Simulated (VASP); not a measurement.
# A VASP study of BaPbO3 (rev-vdW-DF2): structure first, properties next

How well does rev-vdW-DF2 reproduce what experiment finds for BaPbO3? The cell is relaxed first, and properties follow on it. The steps: full relaxation (rev-vdW-DF2), second relaxation, density, ELF and potential (rev-vdW-DF2), band structure (rev-vdW-DF2), total and projected DOS (rev-vdW-DF2), field gradients at the nuclei (rev-vdW-DF2) and optical spectrum (rev-vdW-DF2). The start is a cell from a database of measured crystal structures.

Calculated with VASP 6.6.1; rev-vdW-DF2; plane waves and PAW (Ba_sv, Pb_d, O).

**Measured values to reproduce.**

“NQR of barium in BaBiO3 and BaPbO3” (2001, arxiv:cond-mat/0012429) reports for BaPbO3, orthorhombic distorted perovskite, by X-ray powder diffraction (solid-state reaction, annealed at 950 C, 300 K): lattice constant a (a, Ibmm setting) 6.0204 ± 0.003 Å [orthorhombic Ibmm symmetry assumed, as no monoclinic distortion was seen]; lattice constant b (b, Ibmm setting) 6.0628 ± 0.0015 Å [orthorhombic Ibmm symmetry assumed, as no monoclinic distortion was seen]; lattice constant c (c, Ibmm setting) 8.5014 ± 0.0015 Å [orthorhombic Ibmm symmetry assumed, as no monoclinic distortion was seen].

The database entry behind the starting cell measured cold, at 4 K, so it need not match the best structure at ambient conditions.

### 1. Set-up

Before any relaxation, the start is as follows. It takes space group Imma (No. 74, orthorhombic). Conventional cell: a = 6.007 Å, b = 8.476 Å, c = 6.063 Å, α = 90.00°, β = 90.00°, γ = 90.00°. Ba has 12 O at 2.72 to 3.34 Å nearest. Nearest to Pb lie 6 O at 2.14 to 2.15 Å. O has 2 Pb at 2.15 Å and 4 Ba at 2.82 to 3.21 Å nearest. Nearest to O lie 2 Pb at 2.14 Å and 4 Ba at 2.72 to 3.34 Å. Farther neighbours and most contacts between anions are not listed.

### 2. Full relaxation (rev-vdW-DF2)

Properties are meant for the cell that this level of theory prefers, so cell and atoms are relaxed first (ISIF = 3) until forces and stress are small; EDIFFG sets the threshold. rev-vdW-DF2 revises the exchange of vdW-DF2 for solids. LUSE_VDW switches on a nonlocal correlation term for dispersion.

Input file INCAR:

```
SYSTEM = BaPbO3
PREC = Accurate
ENCUT = 520
EDIFF = 1E-06
NELM = 100
ISMEAR = 0
SIGMA = 0.05
LREAL = .FALSE.
ALGO = Normal
GGA = MK
AGGAC = 0
LUSE_VDW = .TRUE.
PARAM1 = 0.1234
PARAM2 = 0.711357
ZAB_VDW = -1.8867
LASPH = .TRUE.
NBANDS = 52
LORBIT = 11
LWAVE = .FALSE.
LCHARG = .FALSE.
KPAR = 8
IBRION = 2
NSW = 60
ISIF = 3
EDIFFG = -0.01
```

Input file POSCAR:

```
BaPbO3
1.0
   -3.0035000000      4.2380000000      3.0315000000
    3.0035000000     -4.2380000000      3.0315000000
    3.0035000000      4.2380000000     -3.0315000000
Ba Pb O
2 2 6
Direct
    0.2467000000      0.9967000000      0.2500000000
    0.7533000000      0.0033000000      0.7500000000
    0.5000000000      0.5000000000      0.0000000000
    0.0000000000      0.5000000000      0.5000000000
    0.2187000000      0.5000000000      0.2187000000
    0.7813000000      0.0000000000      0.2813000000
    0.7813000000      0.5000000000      0.7813000000
    0.2187000000      0.0000000000      0.7187000000
    0.6953000000      0.4453000000      0.2500000000
    0.3047000000      0.5547000000      0.7500000000
```

Input file KPOINTS:

```
Automatic mesh
0
Gamma
5 5 5
0 0 0
```

The projector-augmented-wave data sets are Ba_sv, Pb_d and O (PBE family, release 64).

Started as:

```bash
$ mpirun -np 8 vasp_std
```

What it wrote:

```text
[banner, memory and clock lines left out]
running    8 mpi-ranks, on    1 nodes
 distrk:  each k-point on    1 cores,    8 groups
 distr:  one band on    1 cores,    1 groups

 POSCAR found type information on POSCAR BaPbO
 POSCAR found :  3 types and      10 ions
|                                                                             |
|           W    W    AA    RRRRR   N    N  II  N    N   GGGG   !!!           |
|           W    W   A  A   R    R  NN   N  II  NN   N  G    G  !!!           |
|           W    W  A    A  R    R  N N  N  II  N N  N  G       !!!           |
|           W WW W  AAAAAA  RRRRR   N  N N  II  N  N N  G  GGG   !            |
|           WW  WW  A    A  R   R   N   NN  II  N   NN  G    G                |
|           W    W  A    A  R    R  N    N  II  N    N   GGGG   !!!           |
|                                                                             |
|     For optimal performance we recommend to set                             |
|       NCORE = 2 up to number-of-cores-per-socket                            |
|     NCORE specifies how many cores store one orbital (NPAR=cpu/NCORE).      |
|     This setting can greatly improve the performance of VASP for DFT.       |
|     The default, NCORE=1 might be grossly inefficient on modern             |
|     multi-core architectures or massively parallel machines. Do your        |
|     Unfortunately you need to use the default for GW and RPA                |
|     calculations (for HF NCORE is supported but not extensively tested      |
|     yet).                                                                   |
|                                                                             |

|                                                                             |
|               ----> ADVICE to this user running VASP <----                  |
|                                                                             |
|     You have switched on vdW-DFT.                                           |
|     This routine was written and supplied by Jiri Klimes. We recommend      |
|     that you carefully read and cite the following publications:            |
|       J. Klimes, D.R. Bowler, A. Michelides                                 |
|          J. Phys.: Cond Matt. 22 022201 (2010)                              |
|       J. Klimes, D.R. Bowler, A. Michelides                                 |
|          Phys. Rev. B. 83, 195131 (2011)                                    |
|     and references therein.                                                 |
|                                                                             |

|                                                                             |
|               ----> ADVICE to this user running VASP <----                  |
|                                                                             |
|     You enforced a specific xc type in the INCAR file but a different       |
|     [... a line on the potential file left out ...]
|     I HOPE YOU KNOW WHAT YOU ARE DOING!                                     |
|                                                                             |

 LDA part: xc-table for (Slater+PW92), standard interpolation
 POSCAR, INCAR and KPOINTS ok, starting setup
 FFT: planning ... GRIDC
 FFT: planning ... GRID_SOFT
 FFT: planning ... GRID
 WAVECAR not read
 entering main loop
       N       E                     dE             d eps       ncg     rms          rms(c)
DAV:   1     0.109559508099E+04    0.10956E+04   -0.40578E+04  2808   0.178E+03
DAV:   2     0.117738058101E+03   -0.97786E+03   -0.92123E+03  3120   0.486E+02
DAV:   3    -0.393866802802E+02   -0.15712E+03   -0.15328E+03  3364   0.213E+02
DAV:   4    -0.499073387190E+02   -0.10521E+02   -0.10446E+02  4200   0.545E+01
DAV:   5    -0.501952064066E+02   -0.28787E+00   -0.28744E+00  4200   0.797E+00    0.185E+01
DAV:   6    -0.407171086963E+02    0.94781E+01   -0.47672E+01  3960   0.531E+01    0.811E+00
DAV:   7    -0.407177005742E+02   -0.59188E-03   -0.38595E+00  3176   0.983E+00    0.405E+00
DAV:   8    -0.406602873324E+02    0.57413E-01   -0.67883E-01  4444   0.517E+00    0.110E+00
DAV:   9    -0.406375526514E+02    0.22735E-01   -0.11489E-01  4064   0.316E+00    0.271E-01
DAV:  10    -0.406397466527E+02   -0.21940E-02   -0.12366E-02  3856   0.636E-01    0.821E-02
DAV:  11    -0.406398685586E+02   -0.12191E-03   -0.14920E-03  4776   0.272E-01    0.396E-02
DAV:  12    -0.406398690256E+02   -0.46703E-06   -0.10865E-04  3768   0.550E-02    0.292E-02
DAV:  13    -0.406398615547E+02    0.74709E-05   -0.30696E-05  3832   0.408E-02    0.490E-03
DAV:  14    -0.406398616960E+02   -0.14125E-06   -0.40196E-06  3180   0.104E-02
   1 F= -.40639862E+02 E0= -.40639832E+02  d E =-.406399E+02
 curvature:   0.00 expect dE= 0.000E+00 dE for cont linesearch  0.000E+00
 trial: gam= 0.00000 g(F)=  0.524E-02 g(S)=  0.421E+00 ort = 0.000E+00 (trialstep = 0.100E+01)
 search vector abs. value=  0.426E+00
 bond charge predicted
       N       E                     dE             d eps       ncg     rms          rms(c)
DAV:   1    -0.442830053970E+02   -0.36431E+01   -0.11581E+02  3564   0.114E+02    0.122E+01
DAV:   2    -0.412449936658E+02    0.30380E+01   -0.11207E+01  3656   0.251E+01    0.337E+00
DAV:   3    -0.407679709292E+02    0.47702E+00   -0.10039E+00  3772   0.167E+01    0.130E+00
DAV:   4    -0.407105066724E+02    0.57464E-01   -0.37078E-01  4328   0.692E+00    0.310E-01
DAV:   5    -0.407138104414E+02   -0.33038E-02   -0.34543E-02  4716   0.142E+00    0.193E-01
DAV:   6    -0.407147021779E+02   -0.89174E-03   -0.27289E-03  4772   0.370E-01    0.908E-02
DAV:   7    -0.407148874441E+02   -0.18527E-03   -0.47148E-04  4596   0.259E-01    0.325E-02
DAV:   8    -0.407148822954E+02    0.51487E-05   -0.20596E-04  4424   0.949E-02    0.101E-02
DAV:   9    -0.407148835323E+02   -0.12369E-05   -0.71459E-06  3212   0.150E-02    0.627E-03
DAV:  10    -0.407148842384E+02   -0.70613E-06   -0.12165E-06  2408   0.731E-03
   2 F= -.40714884E+02 E0= -.40714809E+02  d E =-.750225E-01
[... from here on, the cycles between the ionic steps are left out ...]
   3 F= -.40764536E+02 E0= -.40764502E+02  d E =-.124674E+00
   4 F= -.40768616E+02 E0= -.40768584E+02  d E =-.408012E-02
   5 F= -.40778579E+02 E0= -.40778555E+02  d E =-.140432E-01
   6 F= -.40787076E+02 E0= -.40787063E+02  d E =-.225404E-01
   7 F= -.40790829E+02 E0= -.40790819E+02  d E =-.375284E-02
   8 F= -.40794147E+02 E0= -.40794142E+02  d E =-.707077E-02
   9 F= -.40794439E+02 E0= -.40794434E+02  d E =-.736326E-02
  10 F= -.40794750E+02 E0= -.40794746E+02  d E =-.311024E-03
  11 F= -.40794878E+02 E0= -.40794874E+02  d E =-.438549E-03
  12 F= -.40795066E+02 E0= -.40795062E+02  d E =-.188072E-03
 trial-energy change:   -0.000188  1 .order   -0.000190   -0.000236   -0.000143
 step:   1.2370(harm=  1.2370)  dis= 0.00474  next Energy=   -40.795178 (dE=-0.301E-03)
 bond charge predicted
       N       E                     dE             d eps       ncg     rms          rms(c)
DAV:   1    -0.407953599531E+02   -0.29350E-03   -0.14619E-01  2884   0.226E+00    0.155E-01
DAV:   2    -0.407952525140E+02    0.10744E-03   -0.47449E-03  3896   0.446E-01    0.561E-02
DAV:   3    -0.407951772677E+02    0.75246E-04   -0.29779E-04  4008   0.180E-01    0.199E-02
DAV:   4    -0.407951687651E+02    0.85026E-05   -0.64267E-05  4476   0.807E-02    0.960E-03
DAV:   5    -0.407951679756E+02    0.78955E-06   -0.12297E-05  3544   0.199E-02    0.440E-03
DAV:   6    -0.407951674589E+02    0.51670E-06   -0.13964E-06  2236   0.963E-03
  13 F= -.40795167E+02 E0= -.40795163E+02  d E =-.289559E-03
 curvature:  -1.37 expect dE=-0.741E-04 dE for cont linesearch -0.110E-06
 trial: gam=-0.01579 g(F)=  0.829E-05 g(S)=  0.456E-04 ort =-0.930E-05 (trialstep = 0.636E+00)
 search vector abs. value=  0.545E-04
 reached required accuracy - stopping structural energy minimisation
```

Elapsed: 34 min, on 8 MPI ranks of Intel Xeon Platinum 8488C (Sapphire Rapids), shared host; peak memory 8 GiB; 4.6 h of CPU time.

Lines that name or quote the potential files are left out of all logs, and their timing lines are given in words.

From OUTCAR (step 2):

```text
ion  position               nearest neighbor table
   1  0.247  0.997  0.250-   9 2.72   6 2.82   7 2.82   8 2.82   5 2.82  10 3.02  10 3.02   5 3.21
                             8 3.21   7 3.21   6 3.21   9 3.34   4 3.68   3 3.68   3 3.68   4 3.68
   2  0.753  0.003  0.750-  10 2.72   8 2.82   7 2.82   5 2.82   6 2.82   9 3.02   9 3.02   7 3.21
                             6 3.21   5 3.21   8 3.21  10 3.34   3 3.68   3 3.68   4 3.68   4 3.68
   3  0.500  0.500  0.000-   9 2.14  10 2.14   7 2.15   5 2.15   6 2.15   8 2.15   2 3.68   1 3.68
                             2 3.68   1 3.68   1 3.68   2 3.68   1 3.72   2 3.72
   4  0.000  0.500  0.500-   9 2.14  10 2.14   8 2.15   5 2.15   7 2.15   6 2.15   2 3.68   2 3.68
                             1 3.68   1 3.68   1 3.68   2 3.68   2 3.72   1 3.72
   5  0.219  0.500  0.219-   3 2.15   4 2.15   1 2.82   2 2.82   2 3.21   1 3.21
   6  0.781  0.000  0.281-   4 2.15   3 2.15   1 2.82   2 2.82   2 3.21   1 3.21
   7  0.781  0.500  0.781-   3 2.15   4 2.15   1 2.82   2 2.82   2 3.21   1 3.21
   8  0.219  0.000  0.719-   3 2.15   4 2.15   2 2.82   1 2.82   1 3.21   2 3.21
   9  0.695  0.445  0.250-   3 2.14   4 2.14   1 2.72   2 3.02   2 3.02   1 3.34
  10  0.305  0.555  0.750-   3 2.14   4 2.14   2 2.72   1 3.02   1 3.02   2 3.34

  LATTYP: Found a body centered orthorhombic cell.
 ALAT       =     6.0070000000
 B/A-ratio  =     1.0093224571
 C/A-ratio  =     1.4110204761

 Subroutine GETGRP returns: Found  8 space group operations
 (whereof  4 operations were pure point group operations)

The static configuration has the point symmetry C_2h.
 The point group associated with its full space group is D_2h.

 Found     27 irreducible k-points:

   k-points           NKPTS =     27   k-points in BZ     NKDIM =     27   number of bands    NBANDS=     52

   dimension x,y,z NGX =    48 NGY =   48 NGZ =   48
   dimension x,y,z NGXF=    96 NGYF=   96 NGZF=   96

   ENCUT  =  520.0 eV  38.22 Ry    6.18 a.u.  11.18 11.18 11.18*2*pi/ulx,y,z

   NELECT =      84.0000    total number of electrons

 k-points in reciprocal lattice and weights: Automatic mesh
   0.00000000  0.00000000  0.00000000       0.008
   0.20000000  0.00000000 -0.00000000       0.032
   0.40000000 -0.00000000  0.00000000       0.032
   0.00000000  0.20000000 -0.00000000       0.032
   0.20000000  0.20000000 -0.00000000       0.064
   0.40000000  0.20000000 -0.00000000       0.064
  -0.40000000  0.20000000 -0.00000000       0.064
  -0.20000000  0.20000000  0.00000000       0.032
   0.00000000  0.40000000  0.00000000       0.032
[...]
0.40000000 -0.40000000  0.40000000       0.016
  -0.40000000 -0.40000000  0.40000000       0.016

 average (electrostatic) potential at core
       1 -33.8125       2 -33.8125       3 -92.4186       4 -92.4186       5 -70.2857
       6 -70.2857       7 -70.2857       8 -70.2857       9 -70.3602      10 -70.3602

 E-fermi :   3.1152

 k-point     1 :       0.0000    0.0000    0.0000
  band No.  band energies     occupation
    ...
     38       2.6179      2.00000
     39       2.6894      2.00000
     40       2.7538      2.00000
     41       2.8165      2.00000
     42       3.0008      1.99878
     43       3.2165      0.00417
     44       7.7361      0.00000
     45       8.0854      0.00000
     46       8.1132      0.00000
     47       8.2236      0.00000
    ...

 k-point     2 :       0.2000    0.0000   -0.0000
  band No.  band energies     occupation
    ...
     38       2.5544      2.00000
     39       2.5703      2.00000
     40       2.6298      2.00000
     41       2.7056      2.00000
     42       2.9072      2.00000
     43       3.5113      0.00000
     44       7.5530      0.00000
     45       8.2571      0.00000
     46       8.4106      0.00000
     47       8.6278      0.00000
    ...

 k-point     3 :       0.4000   -0.0000    0.0000
  band No.  band energies     occupation
    ...
     38       2.5504      2.00000
     39       2.6130      2.00000
     40       2.6272      2.00000
     41       2.6640      2.00000
     42       2.8057      2.00000
     43       4.5620      0.00000
     44       6.1277      0.00000
     45       9.1455      0.00000
     46       9.3154      0.00000
     47       9.4224      0.00000
    ...

Total vdW correction in eV:     13.6107554

  Total       -0.0530311      0.0694848      0.0426372      0.0000000     -0.0000000      0.0000000
  in kB       -0.5256401      0.6887285      0.4226162      0.0000000     -0.0000000      0.0000000
  external PRESSURE =       0.1952349 kB  Pullay stress =       0.0000000 kB

  energy-cutoff  :      520.00
  volume of cell :      161.64
      direct lattice vectors                 reciprocal lattice vectors
    -3.041657484  4.299388238  3.090122456     0.000000000  0.116295615  0.161805885
     3.041657484 -4.299388238  3.090122456     0.164384058  0.000000000  0.161805885
     3.041657484  4.299388238 -3.090122456     0.164384058  0.116295615  0.000000000

 POSITION                                       TOTAL-FORCE (eV/Angst)
 -----------------------------------------------------------------------------------
      3.04166     -2.14969      3.05638        -0.000000     -0.000000     -0.009181
      0.00000      6.44908      0.03374         0.000000      0.000000      0.009181
      3.04166      4.29939      0.00000         0.000000      0.000000     -0.000000
      3.04166      0.00000      0.00000         0.000000      0.000000     -0.000000
      1.52083     -0.34093      1.54506         0.000000     -0.000087     -0.000000
     -1.52083      4.64032      1.54506         0.000000      0.000087     -0.000000
      1.52083      4.64032      1.54506         0.000000      0.000087     -0.000000
      4.56249     -0.34093      1.54506         0.000000     -0.000087     -0.000000
      0.00000      2.14969      2.66032        -0.000000      0.000000      0.001276
      3.04166      2.14969      0.42980         0.000000      0.000000     -0.001276
 -----------------------------------------------------------------------------------
    total drift:                               -0.000000     -0.000000      0.000000

  FREE ENERGIE OF THE ION-ELECTRON SYSTEM (eV)
  ---------------------------------------------------
  free  energy   TOTEN  =       -40.7951674589 eV

  energy  without entropy=      -40.7951594690  energy(sigma->0) =      -40.79516346

Total vdW correction in eV:     13.6108067

 reached required accuracy - stopping structural energy minimisation

 total charge
# of ion       s       p       d       tot
------------------------------------------
    1        2.005   5.619   0.266   7.891
    2        2.005   5.619   0.266   7.891
    3        1.065   0.767  10.022  11.854
    4        1.065   0.767  10.022  11.854
    5        1.567   3.382   0.000   4.949
    6        1.567   3.382   0.000   4.949
    7        1.567   3.382   0.000   4.949
    8        1.567   3.382   0.000   4.949
    9        1.568   3.378   0.000   4.946
   10        1.568   3.378   0.000   4.946
--------------------------------------------------
tot         15.546  33.056  20.576  69.178

[... 3 further parts left out ...]
```

The gap is read on the k-mesh alone, so it is an upper bound where the band edges lie off the mesh, and a coarse mesh can show a gap where there is none. Harder data sets than Ba_sv exist (the GW ones), and pressures, volumes and forces can shift noticeably with them. The PAW data sets were made with PBE, which is usual practice but a small mismatch for other functionals. The run keeps the 8 symmetry operations of its start, so it cannot find a distortion of lower symmetry.

The steps of the relaxation:

```tsv
step	energy less that of the first step (eV)	largest force (eV/Å)	pressure (GPa)	volume (Å³)
1	0.0000	0.1959	5.59	154.35
2	-0.0750	0.1452	-3.16	166.70
3	-0.1247	0.1633	-0.07	161.72
4	-0.1288	0.1456	-0.06	161.71
5	-0.1387	0.0950	-0.04	161.67
6	-0.1472	0.0837	0.05	161.59
7	-0.1510	0.0675	0.01	161.64
8	-0.1543	0.0449	-0.10	161.80
9	-0.1546	0.0456	-0.08	161.76
10	-0.1549	0.0359	0.02	161.61
11	-0.1550	0.0239	0.17	161.40
12	-0.1552	0.0148	0.12	161.50
13	-0.1553	0.0092	0.02	161.64
```

```tsv
conventional cell, symmetrised	before	after	change
a (Å)	6.007	6.083	+1.3 %
b (Å)	8.476	8.599	+1.4 %
c (Å)	6.063	6.180	+1.9 %
volume (Å³/atom)	15.43	16.16	+4.7 %
```

The atoms that moved most (Å, as changes of fractional coordinates times the final cell):

```tsv
atom	dx	dy	dz	length
O10	0.000	0.000	0.092	0.092
O9	0.000	0.000	-0.092	0.092
O7	0.000	0.072	0.000	0.072
O6	0.000	0.072	0.000	0.072
O8	0.000	-0.072	0.000	0.072
O5	0.000	-0.072	0.000	0.072
Ba2	0.000	0.000	0.013	0.013
Ba1	0.000	0.000	-0.013	0.013
```

The relaxed structure:

```cif
data_structure
_symmetry_space_group_name_H-M 'P 1'
_symmetry_Int_Tables_number 1
_cell_length_a 6.1062
_cell_length_b 6.1062
_cell_length_c 6.1062
_cell_angle_alpha 120.247
_cell_angle_beta 90.485
_cell_angle_gamma 119.196
_cell_volume 161.64
loop_
_atom_site_label
_atom_site_type_symbol
_atom_site_fract_x
_atom_site_fract_y
_atom_site_fract_z
_atom_site_occupancy
Ba1 Ba 0.24454 0.99454 0.25000 1
Ba2 Ba 0.75546 0.00546 0.75000 1
Pb3 Pb 0.50000 0.50000 0.00000 1
Pb4 Pb 0.00000 0.50000 0.50000 1
O5 O 0.21035 0.50000 0.21035 1
O6 O 0.78965 0.00000 0.28965 1
O7 O 0.78965 0.50000 0.78965 1
O8 O 0.21035 0.00000 0.71035 1
O9 O 0.68046 0.43046 0.25000 1
O10 O 0.31954 0.56954 0.75000 1
```

This step gave:

* electrons: 84
* bands: 52
* irreducible k-points: 27
* symmetry operations: 8
* free energy (TOTEN): -40.80 eV
* Fermi energy: 3.115 eV
* pressure: 0.01952 GPa
* metallic, judged on the points sampled: no
* valence top at k: 0, 0, 0
* conduction bottom at k: 0, 0, 0
* least direct gap at k: 0, 0, 0
* SCF cycles over all ionic steps: 100
* gap on the k-mesh: 0.2157 eV
* least direct gap on the k-mesh: 0.2157 eV

It ends with a largest force of 0.009 eV/Å and a pressure of 0.02 GPa. The volume lies +4.7 % from that of the database's start.

(Continued in part 2 of 5.)

[Lines on the potential files, build, host, timing and source positions are cut from VASP's logs without a mark.]

[Logs are printed without paths, hosts, clocks, repeated set-up lines and the standing remarks that a program may print on its own settings, such as how far it seeks lower states.]

[Hosts, paths, dates, database ids (printed as entryN), source tags and the programs' standing remarks are cut or masked in the printed files.]

[A measured line is paired with the nearest computed mode of its activity, which favours agreement.]

[In band tables of VASP the shares of atoms and orbitals are scaled to a sum of 1 inside the atoms' spheres.]
